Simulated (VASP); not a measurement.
# MnO (Fm-3m) in VASP: single point with PBEsol+U

Aim: the single point of MnO with PBEsol+U.

Everything below comes from runs of VASP 6.6.1. Logs are shortened: lines on timing, memory, paths and dates and some standing lists are left out, and cuts for length are marked.

### 1 The cell of the first run

The structure is cubic, space group Fm-3m (No. 225). Conventional cell: a = 4.446 Å, b = 4.446 Å, c = 4.446 Å, α = 90.00°, β = 90.00°, γ = 90.00°. Mn (site symmetry m-3m) has 6 O at 2.22 Å within 2.9 Å. O (site symmetry m-3m) has 6 Mn at 2.22 Å within 2.9 Å.

### 2 Single point, PBEsol+U, collinear spin, antiferromagnetic start

INCAR reads:

```
SYSTEM = MnO
PREC = Accurate
ENCUT = 520
EDIFF = 1E-6
ISMEAR = -1
SIGMA = 0.05
LREAL = .False.
LASPH = .True.
NELM = 150
ALGO = Normal
ISIF = 2
LWAVE = .False.
LCHARG = .True.
ISPIN = 2
MAGMOM = 4.68 -4.68 -0.06 0.06
LORBIT = 11
LMAXMIX = 4
LDAU = .True.
LDAUTYPE = 2
LDAUL = 2 -1
LDAUU = 4 0
LDAUJ = 0 0
LDAUPRINT = 1
GGA = PS
LELF = .True.
LVHAR = .True.
NBANDS = 31
```

KPOINTS reads:

```
Automatic mesh
0
Gamma
  10 5 10
  0 0 0
```

POSCAR reads:

```
MnO
1.0
    0.0000000000      2.2230000000      2.2230000000
    4.4460000000      0.0000000000      4.4460000000
    4.4460000000      2.2230000000      2.2230000000
Mn O
2 2
Direct
    0.0000000000      0.0000000000      0.0000000000
    0.0000000000      0.5000000000      0.0000000000
    0.5000000000      0.0000000000      0.5000000000
    0.5000000000      0.5000000000      0.5000000000
```

Potentials or basis: VASP PAW PBE potentials, release 64 (Mn_pv, O).

The run is started by

```sh
cat potpaw_PBE.64/Mn_pv/POTCAR potpaw_PBE.64/O/POTCAR > POTCAR
mpirun -np 1 vasp_std > vasp.out
```

OUTCAR:

```text
SYSTEM = MnO
   PREC = Accurate
   ENCUT = 520
   EDIFF = 1E-6
   ISMEAR = -1
   LREAL = .False.
   LASPH = .True.
   NELM = 150
   ISIF = 2
   ISPIN = 2
   LORBIT = 11
   GGA = PS

 ion  position               nearest neighbor table
   1  0.000  0.000  0.000-   3 2.22   4 2.22   4 2.22   3 2.22   4 2.22   4 2.22   2 3.14   2 3.14
                             2 3.14   2 3.14   2 3.14   2 3.14   2 3.14   2 3.14
   2  0.000  0.500  0.000-   3 2.22   4 2.22   3 2.22   4 2.22   3 2.22   3 2.22   1 3.14   1 3.14
                             1 3.14   1 3.14   1 3.14   1 3.14   1 3.14   1 3.14
   3  0.500  0.000  0.500-   1 2.22   2 2.22   2 2.22   1 2.22   2 2.22   2 2.22
   4  0.500  0.500  0.500-   1 2.22   2 2.22   1 2.22   2 2.22   1 2.22   1 2.22

  LATTYP: Found a simple tetragonal cell.
 ALAT       =     3.1437967492
 C/A-ratio  =     1.4142135624

  Lattice vectors:

 A1 = (   0.0000000000,  -2.2230000000,   2.2230000000)
 A2 = (   0.0000000000,  -2.2230000000,  -2.2230000000)
 A3 = (   4.4460000000,   0.0000000000,   0.0000000000)

Analysis of symmetry for initial positions (statically):
=====================================================================
 Subroutine PRICEL returns following result:

  LATTYP: Found a face centered cubic cell.
 ALAT       =     4.4460000000
[... 12 lines left out ...]
 Subroutine GETGRP returns: Found 16 space group operations
 (whereof 16 operations were pure point group operations)
 out of a pool of 16 trial point group operations.

The static configuration has the point symmetry D_4h.

Analysis of symmetry for dynamics (positions and initial velocities):
=====================================================================
 Subroutine PRICEL returns following result:

  LATTYP: Found a face centered cubic cell.
 ALAT       =     4.4460000000
[... 12 lines left out ...]
 Subroutine GETGRP returns: Found 16 space group operations
 (whereof 16 operations were pure point group operations)
 out of a pool of 16 trial point group operations.

The dynamic configuration has the point symmetry D_4h.

Analysis of structural, dynamic, and magnetic symmetry:
=====================================================================
 Subroutine PRICEL returns following result:

  LATTYP: Found a face centered cubic cell.
 ALAT       =     4.4460000000
[... 12 lines left out ...]
 Subroutine GETGRP returns: Found 16 space group operations
 (whereof 16 operations were pure point group operations)
 out of a pool of 16 trial point group operations.

The overall configuration has the point symmetry D_4h.

 Subroutine INISYM returns: Found 16 space group operations
 (whereof 16 operations are pure point group operations),
 and found     2 'primitive' translations

----------------------------------------------------------------------------------------

                                     Primitive cell

  volume of cell :      21.9709

  direct lattice vectors                    reciprocal lattice vectors
     2.223000000 -2.223000000  0.000000000     0.224921278 -0.224921278  0.224921278
     0.000000000 -2.223000000 -2.223000000    -0.224921278 -0.224921278 -0.224921278
     2.223000000  0.000000000 -2.223000000     0.224921278  0.224921278 -0.224921278

  length of vectors
     3.143796749  3.143796749  3.143796749     0.389575080  0.389575080  0.389575080

  position of ions in fractional coordinates (direct lattice)
     0.000000000  0.000000000  0.000000000
     0.500000000  0.500000000  0.500000000

  ion indices of the primitive-cell ions
   primitive index   ion index
                 1           1
                 2           3

----------------------------------------------------------------------------------------

 KPOINTS: Automatic mesh

Automatic generation of k-mesh.
 Grid dimensions read from file:
 generate k-points for:   10    5   10

 Generating k-lattice:

  Cartesian coordinates                     Fractional coordinates (reciprocal lattice)
    -0.022492128  0.022492128  0.022492128     0.100000000  0.000000000  0.000000000
     0.000000000 -0.044984256  0.044984256     0.000000000  0.200000000  0.000000000
     0.022492128  0.022492128 -0.022492128     0.000000000  0.000000000  0.100000000

  Length of vectors
     0.038957508  0.063617344  0.038957508

  Shift w.r.t. Gamma in fractional coordinates (k-lattice)
     0.000000000  0.000000000  0.000000000
[... 73 lines left out ...]
  Fermi-wavevector in a.u.,A,eV,Ry     =   1.559708  2.947420 33.098734  2.432688
  Thomas-Fermi vector in A             =   2.663027
   LORBIT       =     11    0 simple, 1 ext, 2 COOP (PROOUT), +10 PAW based schemes
 LDA+U is selected, type is set to LDAUTYPE =  2
   angular momentum for each species LDAUL =     2   -1
   U (eV)           for each species LDAUU =   4.0  0.0
   J (eV)           for each species LDAUJ =   0.0  0.0
   GGA     = PS    functional components
   LHFCALC =     F    Hartree Fock is set to
   AEXX    =    0.0000 exact exchange contribution
   IVDW    =     0    specifies the selected vdW correction
   LEPSILON=     F    determine dielectric tensor
   LRPA    =     F    only Hartree local field effects (RPA)
 spin polarized calculation
  energy-cutoff  :      520.00
  volume of cell :       43.94
 maximum number of plane-waves:      1208
   NGX = 11   NGY = 23   NGZ = 21

 number of electron      37.9999985 magnetization       0.0000000

atom =   1  type =  1  l = 2

 onsite density matrix

spin component  1

  0.9330 -0.0000  0.0000 -0.0000 -0.0000
 -0.0000  0.9393 -0.0000  0.0000  0.0000
  0.0000 -0.0000  0.9766  0.0000 -0.0002
 -0.0000  0.0000  0.0000  0.9330 -0.0000
 -0.0000  0.0000 -0.0002 -0.0000  0.9769

spin component  2

  0.0215 -0.0000 -0.0000  0.0000  0.0000
 -0.0000  0.0193  0.0000  0.0000  0.0000
 -0.0000  0.0000  0.0737 -0.0000  0.0008
  0.0000  0.0000 -0.0000  0.0215  0.0000
  0.0000  0.0000  0.0008  0.0000  0.0728

 occupancies and eigenvectors

  o =  0.0193  v =  0.0000  0.0000  0.0000  0.0000  0.0000  0.0000  1.0000 -0.0000  0.0000  0.0000      0.0000  0.0000  0.0000  0.0000  0.0000  0.0000  0.0000  0.0000  0.0000  0.0000
  o =  0.0215  v =  0.0000  0.0000  0.0000  0.0000  0.0000  0.0000  0.0000 -0.0000 -1.0000  0.0000      0.0000  0.0000  0.0000  0.0000  0.0000  0.0000  0.0000  0.0000  0.0000  0.0000
  o =  0.0215  v =  0.0000  0.0000  0.0000  0.0000  0.0000  1.0000  0.0000  0.0000  0.0000  0.0000      0.0000  0.0000  0.0000  0.0000  0.0000  0.0000  0.0000  0.0000  0.0000  0.0000
  o =  0.0724  v =  0.0000  0.0000  0.0000  0.0000  0.0000  0.0000  0.0000  0.5000 -0.0000 -0.8660      0.0000  0.0000  0.0000  0.0000  0.0000  0.0000  0.0000  0.0000  0.0000  0.0000
  o =  0.0741  v =  0.0000  0.0000  0.0000  0.0000  0.0000  0.0000 -0.0000 -0.8660  0.0000 -0.5000      0.0000  0.0000  0.0000  0.0000  0.0000  0.0000  0.0000  0.0000  0.0000  0.0000
  o =  0.9330  v =  1.0000  0.0000  0.0000  0.0000  0.0000  0.0000  0.0000  0.0000  0.0000  0.0000      0.0000  0.0000  0.0000  0.0000  0.0000  0.0000  0.0000  0.0000  0.0000  0.0000
  o =  0.9330  v =  0.0000  0.0000 -0.0000 -1.0000 -0.0000  0.0000  0.0000  0.0000  0.0000  0.0000      0.0000  0.0000  0.0000  0.0000  0.0000  0.0000  0.0000  0.0000  0.0000  0.0000
  o =  0.9393  v =  0.0000  1.0000 -0.0000  0.0000 -0.0000  0.0000  0.0000  0.0000  0.0000  0.0000      0.0000  0.0000  0.0000  0.0000  0.0000  0.0000  0.0000  0.0000  0.0000  0.0000
  o =  0.9765  v =  0.0000 -0.0000 -0.8660  0.0000 -0.5000  0.0000  0.0000  0.0000  0.0000  0.0000      0.0000  0.0000  0.0000  0.0000  0.0000  0.0000  0.0000  0.0000  0.0000  0.0000
  o =  0.9770  v =  0.0000 -0.0000  0.5000 -0.0000 -0.8660  0.0000  0.0000  0.0000  0.0000  0.0000      0.0000  0.0000  0.0000  0.0000  0.0000  0.0000  0.0000  0.0000  0.0000  0.0000

atom =   2  type =  1  l = 2

 onsite density matrix

spin component  1

  0.0215  0.0000  0.0000 -0.0000 -0.0000
  0.0000  0.0193  0.0000 -0.0000 -0.0000
  0.0000  0.0000  0.0737 -0.0000  0.0008
 -0.0000 -0.0000 -0.0000  0.0215 -0.0000
 -0.0000 -0.0000  0.0008 -0.0000  0.0728

spin component  2

  0.9330 -0.0000 -0.0000  0.0000  0.0000
 -0.0000  0.9393 -0.0000  0.0000  0.0000
 -0.0000 -0.0000  0.9766  0.0000 -0.0002
  0.0000  0.0000  0.0000  0.9330 -0.0000
  0.0000  0.0000 -0.0002 -0.0000  0.9769

 occupancies and eigenvectors

  o =  0.0193  v =  0.0000 -1.0000  0.0000 -0.0000  0.0000  0.0000  0.0000  0.0000  0.0000  0.0000      0.0000  0.0000  0.0000  0.0000  0.0000  0.0000  0.0000  0.0000  0.0000  0.0000
  o =  0.0215  v =  1.0000  0.0000  0.0000  0.0000  0.0000  0.0000  0.0000  0.0000  0.0000  0.0000      0.0000  0.0000  0.0000  0.0000  0.0000  0.0000  0.0000  0.0000  0.0000  0.0000
  o =  0.0215  v =  0.0000 -0.0000 -0.0000  1.0000  0.0000  0.0000  0.0000  0.0000  0.0000  0.0000      0.0000  0.0000  0.0000  0.0000  0.0000  0.0000  0.0000  0.0000  0.0000  0.0000
  o =  0.0724  v =  0.0000  0.0000 -0.5000  0.0000  0.8660  0.0000  0.0000  0.0000  0.0000  0.0000      0.0000  0.0000  0.0000  0.0000  0.0000  0.0000  0.0000  0.0000  0.0000  0.0000
  o =  0.0741  v =  0.0000  0.0000  0.8660  0.0000  0.5000  0.0000  0.0000  0.0000  0.0000  0.0000      0.0000  0.0000  0.0000  0.0000  0.0000  0.0000  0.0000  0.0000  0.0000  0.0000
  o =  0.9330  v =  0.0000  0.0000  0.0000  0.0000  0.0000  1.0000  0.0000  0.0000  0.0000  0.0000      0.0000  0.0000  0.0000  0.0000  0.0000  0.0000  0.0000  0.0000  0.0000  0.0000
  o =  0.9330  v =  0.0000  0.0000  0.0000  0.0000  0.0000  0.0000  0.0000 -0.0000 -1.0000  0.0000      0.0000  0.0000  0.0000  0.0000  0.0000  0.0000  0.0000  0.0000  0.0000  0.0000
  o =  0.9393  v =  0.0000  0.0000  0.0000  0.0000  0.0000  0.0000 -1.0000  0.0000 -0.0000 -0.0000      0.0000  0.0000  0.0000  0.0000  0.0000  0.0000  0.0000  0.0000  0.0000  0.0000
  o =  0.9765  v =  0.0000  0.0000  0.0000  0.0000  0.0000  0.0000 -0.0000 -0.8660  0.0000 -0.5000      0.0000  0.0000  0.0000  0.0000  0.0000  0.0000  0.0000  0.0000  0.0000  0.0000
  o =  0.9770  v =  0.0000  0.0000  0.0000  0.0000  0.0000  0.0000 -0.0000 -0.5000  0.0000  0.8660      0.0000  0.0000  0.0000  0.0000  0.0000  0.0000  0.0000  0.0000  0.0000  0.0000

 number of electron      37.9999985 magnetization      -0.0000000

 Free energy of the ion-electron system (eV)
  ---------------------------------------------------
  ext. energy  EPLUGINS =         0.00000000
  ---------------------------------------------------
  free energy    TOTEN  =       -32.55437996 eV

  energy without entropy =      -32.55436633  energy(sigma->0) =      -32.55437314

 E-fermi :   7.1720     XC(G=0): -12.0486

 val. band max:        6.7885271491   @ k =   0.5000   0.0000   0.0000
 cond. band min:       7.4452700685   @ k =   0.0000   0.0000   0.0000
 fundamental gap:      0.6567429194
 Fermi energy:         7.1720167952

 spin component 1

 k-point     1 :       0.0000    0.0000    0.0000
  band No.  band energies     occupation
      1     -42.9214      1.00000
      2     -42.8976      1.00000
      3     -42.8976      1.00000
      4     -38.0449      1.00000
      5     -38.0118      1.00000
      6     -38.0118      1.00000
[... 1625 lines left out ...]
     30      19.6551      0.00000
     31      20.7428      0.00000

 [... further k-points ...]
[... 5 lines left out ...]
  --------------------------------------------------------------------------------------
  -------------------------------------------------------------------------------------
  Total       -0.2373714     -0.0438515     -0.0438515      0.0000000      0.0000000     -0.0000000
  in kB       -8.6548702     -1.5988819     -1.5988819      0.0000000      0.0000000     -0.0000000
  external PRESSURE =      -3.9508780 kB  Pullay stress =       0.0000000 kB

 VOLUME and BASIS-vectors are now :
 -----------------------------------------------------------------------------
  energy-cutoff  :      520.00
  volume of cell :       43.94
      direct lattice vectors                 reciprocal lattice vectors
     0.000000000  2.223000000  2.223000000    -0.224921278  0.224921278  0.224921278
     4.446000000  0.000000000  4.446000000     0.000000000 -0.224921278  0.224921278
     4.446000000  2.223000000  2.223000000     0.224921278  0.224921278 -0.224921278

 POSITION                                       TOTAL-FORCE (eV/Angst)
 -----------------------------------------------------------------------------------
      0.00000      0.00000      0.00000        -0.000000     -0.000000      0.000000
      2.22300      0.00000      2.22300        -0.000000      0.000000      0.000000
      2.22300      2.22300      2.22300        -0.000000      0.000000     -0.000000
      4.44600      2.22300      4.44600         0.000000      0.000000      0.000000
 -----------------------------------------------------------------------------------
    total drift:                                0.000000     -0.000000     -0.000000

  FREE ENERGIE OF THE ION-ELECTRON SYSTEM (eV)
  ---------------------------------------------------
  free  energy   TOTEN  =       -32.5543799574 eV

  energy  without entropy=      -32.5543663316  energy(sigma->0) =      -32.55437314

 total charge

# of ion       s       p       d       tot
------------------------------------------
    1        0.212   6.189   4.948  11.349
    2        0.212   6.189   4.948  11.349
    3        1.550   3.433   0.000   4.983
    4        1.550   3.433   0.000   4.983
--------------------------------------------------
tot          3.524  19.245   9.895  32.664

 magnetization (x)

# of ion       s       p       d       tot
------------------------------------------
    1        0.032   0.033   4.540   4.605
    2       -0.032  -0.033  -4.540  -4.605
    3       -0.008  -0.043   0.000  -0.050
    4        0.008   0.043   0.000   0.050
--------------------------------------------------
tot          0.000   0.000   0.000   0.000
```

Run time: 2.1 min. Hardware: 1 thread of Intel Xeon Platinum 8559C (Emerald Rapids), shared host; peak memory 0.3 GiB.

What came out:

| Item | Value |
| --- | --- |
| Free energy | -32.5544 eV |
| Pressure | -0.4 GPa |
| Band gap on the k mesh | 0.66 eV |
| Net moment | 0.00 μB per cell |
| Site moments | Mn +4.61, -4.61; O -0.05, +0.05 μB |
| Valence electrons inside the program's atomic spheres | Mn 11.35; O 4.98 |

Levels at points of the mesh, in eV from the valence-band top:
Spin up:
```
           k point  band 16  band 17  band 18  band 19  band 20  band 21  band 22  band 23
(0.00, 0.00, 0.00)    -3.55    -2.66    -2.66    -2.66     0.66     2.11     4.04     4.06
(0.50, 0.00, 0.00)    -2.68    -2.57    -0.14     0.00     4.27     4.33     4.39     4.49
(0.50, 0.00, 0.50)    -3.69    -3.46    -3.22    -3.21     3.03     3.03     4.24     4.38
```
Spin down:
```tsv
k point	band 16	band 17	band 18	band 19	band 20	band 21	band 22	band 23
(0.00, 0.00, 0.00)	-3.55	-2.66	-2.66	-2.66	0.66	2.11	4.04	4.06
(0.50, 0.00, 0.00)	-2.68	-2.57	-0.14	0.00	4.27	4.33	4.39	4.49
(0.50, 0.00, 0.50)	-3.69	-3.46	-3.22	-3.21	3.03	3.03	4.24	4.38
```

Eigenvalues of the final occupation matrices:
```tsv
site	spin	trace	eigenvalues
site 1 d	1	4.76	0.93 0.93 0.94 0.98 0.98
site 1 d	2	0.21	0.02 0.02 0.02 0.07 0.07
site 2 d	1	0.21	0.02 0.02 0.02 0.07 0.07
site 2 d	2	4.76	0.93 0.93 0.94 0.98 0.98
```

Caveat: the PAW data sets were made with another functional, which shifts forces and pressure a little. The state reached can hang on the start; a lower one may exist.
